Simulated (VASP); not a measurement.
# MnCuO2 (Crednerite): structure and properties in VASP

How well does PBEsol + U reproduce what experiment finds for MnCuO2 (Crednerite)? The cell is relaxed first, and properties follow on it. The steps: relaxing cell and atoms (PBEsol + U), second relaxation, single point with fields (PBEsol + U), band structure (PBEsol + U), total and projected DOS (PBEsol + U), zone-centre phonons (PBEsol + U), volume scan with PBEsol + U, fit for PBEsol + U and self-consistent run (PBEsol + U), changed input. The start is a cell from a database of measured crystal structures.

Main program and level: VASP 6.6.1; PBEsol, DFT+U (Cu d 5 eV, Mn d 4 eV), spin-polarised from a ferromagnetic start; plane waves and PAW (Mn_pv, Cu, O).

The experiments to compare with:

“Decoupling lattice and magnetic instabilities in frustrated CuMnO2” (2021, arxiv:2104.06281) reports for CuMnO2, monoclinic distorted delafossite, by synchrotron XRD in diamond anvil cell (ground powder, He pressure medium): bulk modulus (B0, third-order Birch-Murnaghan, low-pressure region) 116 ± 2 GPa [equation-of-state fit to the region below the volume anomaly near 10 GPa]; Raman mode (Ag in-plane mode) 312.5 ± 0.2 cm⁻¹ [weak line; symmetry label assigned by the authors]; Raman mode (Bg in-plane mode) 388.8 ± 0.2 cm⁻¹ [weak line; symmetry label assigned by the authors]; Raman mode (Ag, O-Cu-O stretch) 688.7 ± 0.03 cm⁻¹.

The database entry behind the starting cell differs from later determinations by our own check (a about 1 % short, old inner coordinates), so it need not match the best structure at ambient conditions.

## (1) The starting structure

Before any relaxation, the start is as follows. It takes space group C2/m (No. 12, monoclinic). Conventional cell: a = 5.530 Å, b = 2.884 Å, c = 5.898 Å, α = 90.00°, β = 104.60°, γ = 90.00°. Nearest to Mn lie 6 O at 1.79 to 2.24 Å. Nearest to Cu lie 2 O at 2.04 Å. Nearest to O lie 3 Mn at 1.79 to 2.24 Å and 1 Cu at 2.04 Å. Farther neighbours and most contacts between anions are not listed.

## (2) Relaxing cell and atoms (PBEsol + U)

The start need not lie at this functional's minimum. ISIF = 3 frees volume, shape and positions, and EDIFFG sets the threshold on forces and stress at which the search stops. PBEsol restores the gradient expansion of exchange and is tuned for the cells of solids. A Hubbard U penalises fractional filling of the localised shell, which semilocal functionals favour.

Input file INCAR:

```
SYSTEM = MnCuO2
PREC = Accurate
ENCUT = 520
EDIFF = 1E-06
NELM = 100
ISMEAR = 0
SIGMA = 0.05
LREAL = .FALSE.
ALGO = Normal
GGA = PS
NBANDS = 26
ISPIN = 2
MAGMOM = 4 0.6 0 0
LDAU = .TRUE.
LDAUTYPE = 2
LDAUL = 2 2 -1
LDAUU = 4 5 0
LDAUJ = 0 0 0
LDAUPRINT = 1
LASPH = .TRUE.
LMAXMIX = 4
LORBIT = 11
LWAVE = .FALSE.
LCHARG = .FALSE.
KPAR = 4
IBRION = 2
NSW = 60
ISIF = 3
EDIFFG = -0.01
```

Input file POSCAR:

```
MnCuO2
1.0
    2.7650000000     -1.4420000000      0.0000000000
    2.7650000000      1.4420000000      0.0000000000
   -1.4867050749      0.0000000000      5.7075486875
Mn Cu O
1 1 2
Direct
    0.0000000000      0.0000000000      0.0000000000
    0.5000000000      0.5000000000      0.5000000000
    0.4160000000      0.4160000000      0.1430000000
    0.5840000000      0.5840000000      0.8570000000
```

Input file KPOINTS:

```
Automatic mesh
0
Gamma
9 9 4
0 0 0
```

Potentials, in the order of the species: Mn_pv, Cu and O (PBE family, release 64).

Run with:

```bash
$ mpirun -np 4 vasp_std
```

Log:

```text
[banner, memory and clock lines left out]
running    4 mpi-ranks, on    1 nodes
 distrk:  each k-point on    1 cores,    4 groups
 distr:  one band on    1 cores,    1 groups

 POSCAR found type information on POSCAR MnCuO
 POSCAR found :  3 types and       4 ions
|                                                                             |
|               ----> ADVICE to this user running VASP <----                  |
|                                                                             |
|     You enforced a specific xc type in the INCAR file but a different       |
|     [... a line on the potential file left out ...]
|     I HOPE YOU KNOW WHAT YOU ARE DOING!                                     |
|                                                                             |

 LDA part: xc-table for (Slater+PW92), standard interpolation
 POSCAR, INCAR and KPOINTS ok, starting setup
 FFT: planning ... GRIDC
 FFT: planning ... GRID_SOFT
 FFT: planning ... GRID
 WAVECAR not read
 entering main loop
       N       E                     dE             d eps       ncg     rms          rms(c)
DAV:   1     0.374445149108E+03    0.37445E+03   -0.19087E+04 10408   0.190E+03
DAV:   2     0.112278377134E+02   -0.36322E+03   -0.33956E+03 10362   0.445E+02
DAV:   3    -0.272526110011E+02   -0.38480E+02   -0.37299E+02 11314   0.157E+02
DAV:   4    -0.284758141807E+02   -0.12232E+01   -0.12175E+01 11710   0.286E+01
DAV:   5    -0.285096855472E+02   -0.33871E-01   -0.33859E-01 12032   0.507E+00    0.328E+01
DAV:   6    -0.247952541928E+02    0.37144E+01   -0.41839E+01 13546   0.810E+01    0.269E+01
DAV:   7    -0.240846420987E+02    0.71061E+00   -0.60428E+00 10730   0.437E+01    0.168E+01
DAV:   8    -0.241617959729E+02   -0.77154E-01   -0.90446E-01 12404   0.809E+00    0.904E+00
DAV:   9    -0.241106085250E+02    0.51187E-01   -0.20387E-01 15374   0.100E+01    0.185E+00
DAV:  10    -0.241137030287E+02   -0.30945E-02   -0.54151E-02 14726   0.594E+00    0.854E-01
DAV:  11    -0.241148528508E+02   -0.11498E-02   -0.81304E-03 13714   0.201E+00    0.299E-01
DAV:  12    -0.241149707003E+02   -0.11785E-03   -0.10080E-03 12722   0.375E-01    0.141E-01
DAV:  13    -0.241149701575E+02    0.54280E-06   -0.19782E-04 11888   0.222E-01    0.524E-02
DAV:  14    -0.241149724482E+02   -0.22907E-05   -0.40873E-05 14148   0.156E-01    0.115E-02
DAV:  15    -0.241149727472E+02   -0.29894E-06   -0.43865E-06 12614   0.401E-02
   1 F= -.24114973E+02 E0= -.24114924E+02  d E =-.241150E+02  mag=     3.9972
 curvature:   0.00 expect dE= 0.000E+00 dE for cont linesearch  0.000E+00
 trial: gam= 0.00000 g(F)=  0.460E+01 g(S)=  0.210E+01 ort = 0.000E+00 (trialstep = 0.100E+01)
 search vector abs. value=  0.669E+01
 bond charge predicted
       N       E                     dE             d eps       ncg     rms          rms(c)
DAV:   1    -0.339233487470E+02   -0.98084E+01   -0.15213E+03 12832   0.501E+02    0.479E+01
DAV:   2    -0.322406866889E+02    0.16827E+01   -0.18936E+02 12432   0.192E+02    0.607E+01
DAV:   3    -0.268891170984E+02    0.53516E+01   -0.13235E+01 14134   0.404E+01    0.236E+01
DAV:   4    -0.251649465624E+02    0.17242E+01   -0.98149E+00 14936   0.314E+01    0.116E+01
DAV:   5    -0.249767953258E+02    0.18815E+00   -0.25079E+00 12724   0.367E+01    0.924E+00
DAV:   6    -0.249257116291E+02    0.51084E-01   -0.85397E-01 13444   0.318E+01    0.392E+00
DAV:   7    -0.249143599668E+02    0.11352E-01   -0.48691E-01 12674   0.191E+01    0.303E+00
DAV:   8    -0.248939223811E+02    0.20438E-01   -0.94561E-02 14536   0.645E+00    0.758E-01
DAV:   9    -0.248959628330E+02   -0.20405E-02   -0.11917E-02 15080   0.172E+00    0.269E-01
DAV:  10    -0.248962424298E+02   -0.27960E-03   -0.18694E-03 13508   0.526E-01    0.116E-01
DAV:  11    -0.248962497033E+02   -0.72734E-05   -0.23380E-04 12510   0.248E-01    0.596E-02
DAV:  12    -0.248962622186E+02   -0.12515E-04   -0.30235E-05 13886   0.652E-02    0.253E-02
DAV:  13    -0.248962621969E+02    0.21695E-07   -0.85499E-06 12210   0.289E-02
   2 F= -.24896262E+02 E0= -.24894836E+02  d E =-.781289E+00  mag=     4.0000
[... from here on, the cycles between the ionic steps are left out ...]
   3 F= -.25541256E+02 E0= -.25541238E+02  d E =-.142628E+01  mag=     4.0000
   4 F= -.25544100E+02 E0= -.25544091E+02  d E =-.142913E+01  mag=     4.0000
   5 F= -.25544422E+02 E0= -.25544418E+02  d E =-.142945E+01  mag=     4.0000
   6 F= -.25689463E+02 E0= -.25689461E+02  d E =-.145041E+00  mag=     4.0000
   7 F= -.25724639E+02 E0= -.25724638E+02  d E =-.180217E+00  mag=     4.0000
   8 F= -.25724635E+02 E0= -.25724634E+02  d E =-.180213E+00  mag=     4.0000
   9 F= -.25746588E+02 E0= -.25746588E+02  d E =-.219533E-01  mag=     4.0000
  10 F= -.25748745E+02 E0= -.25748745E+02  d E =-.241103E-01  mag=     4.0000
  11 F= -.25755785E+02 E0= -.25755785E+02  d E =-.703986E-02  mag=     4.0000
  12 F= -.25755804E+02 E0= -.25755804E+02  d E =-.705842E-02  mag=     4.0000
  13 F= -.25757148E+02 E0= -.25757148E+02  d E =-.134433E-02  mag=     4.0000
  14 F= -.25757156E+02 E0= -.25757156E+02  d E =-.135281E-02  mag=     4.0000
  15 F= -.25758193E+02 E0= -.25758193E+02  d E =-.103645E-02  mag=     4.0000
  16 F= -.25758706E+02 E0= -.25758706E+02  d E =-.154982E-02  mag=     4.0000
  17 F= -.25759449E+02 E0= -.25759449E+02  d E =-.742756E-03  mag=     4.0000
  18 F= -.25759536E+02 E0= -.25759536E+02  d E =-.829516E-03  mag=     4.0000
  19 F= -.25760116E+02 E0= -.25760116E+02  d E =-.580718E-03  mag=     4.0000
  20 F= -.25761208E+02 E0= -.25761208E+02  d E =-.167241E-02  mag=     4.0000
  21 F= -.25760658E+02 E0= -.25760658E+02  d E =-.112204E-02  mag=     4.0000
  22 F= -.25761438E+02 E0= -.25761438E+02  d E =-.190271E-02  mag=     4.0000
  23 F= -.25761965E+02 E0= -.25761965E+02  d E =-.526936E-03  mag=     4.0000
  24 F= -.25761968E+02 E0= -.25761968E+02  d E =-.529703E-03  mag=     4.0000
  25 F= -.25762101E+02 E0= -.25762101E+02  d E =-.132718E-03  mag=     4.0000
  26 F= -.25762114E+02 E0= -.25762114E+02  d E =-.146361E-03  mag=     4.0000
  27 F= -.25762154E+02 E0= -.25762154E+02  d E =-.392334E-04  mag=     4.0000
  28 F= -.25762170E+02 E0= -.25762170E+02  d E =-.552794E-04  mag=     4.0000
  29 F= -.25762164E+02 E0= -.25762164E+02  d E =0.588305E-05  mag=     4.0000
 trial-energy change:    0.000006  1 .order   -0.000011   -0.000068    0.000047
 step:   0.3679(harm=  0.5625)  dis= 0.00003  next Energy=   -25.762182 (dE=-0.121E-04)
 bond charge predicted
       N       E                     dE             d eps       ncg     rms          rms(c)
DAV:   1    -0.257626302812E+02   -0.46602E-03   -0.78634E-03 10612   0.143E+00    0.187E-01
DAV:   2    -0.257622471041E+02    0.38318E-03   -0.22868E-03 11670   0.112E+00    0.134E-01
DAV:   3    -0.257621924464E+02    0.54658E-04   -0.35302E-04 12700   0.591E-01    0.443E-02
DAV:   4    -0.257621843198E+02    0.81267E-05   -0.45229E-05 14720   0.150E-01    0.291E-02
DAV:   5    -0.257621825498E+02    0.17699E-05   -0.12020E-05 11898   0.801E-02    0.197E-02
DAV:   6    -0.257621806278E+02    0.19220E-05   -0.35315E-06 10420   0.762E-02    0.461E-03
DAV:   7    -0.257621805053E+02    0.12251E-06   -0.97644E-07  5794   0.128E-02
  30 F= -.25762181E+02 E0= -.25762181E+02  d E =-.107442E-04  mag=     4.0000
 curvature:  -0.22 expect dE=-0.155E-05 dE for cont linesearch -0.195E-06
 trial: gam= 0.15118 g(F)=  0.250E-06 g(S)=  0.688E-05 ort =-0.813E-05 (trialstep = 0.833E+00)
 search vector abs. value=  0.635E-05
 reached required accuracy - stopping structural energy minimisation
```

Elapsed: 9.8 min, on 4 MPI ranks of AMD EPYC 9R45, shared host; peak memory 1.3 GiB; 39 min of CPU time.

Lines that name or quote the potential files are left out of all logs, and their timing lines are given in words.

[end of part 1 of 10]

[Lines on the potential files, build, host, timing and source positions are cut from VASP's logs without a mark.]

[Logs are printed without paths, hosts, clocks, repeated set-up lines and the standing remarks that a program may print on its own settings, such as how far it seeks lower states.]

[Hosts, paths, dates, database ids (printed as entryN), source tags and the programs' standing remarks are cut or masked in the printed files.]

[A measured line is paired with the nearest computed mode of its activity, which favours agreement.]

[In band tables of VASP the shares of atoms and orbitals are scaled to a sum of 1 inside the atoms' spheres.]
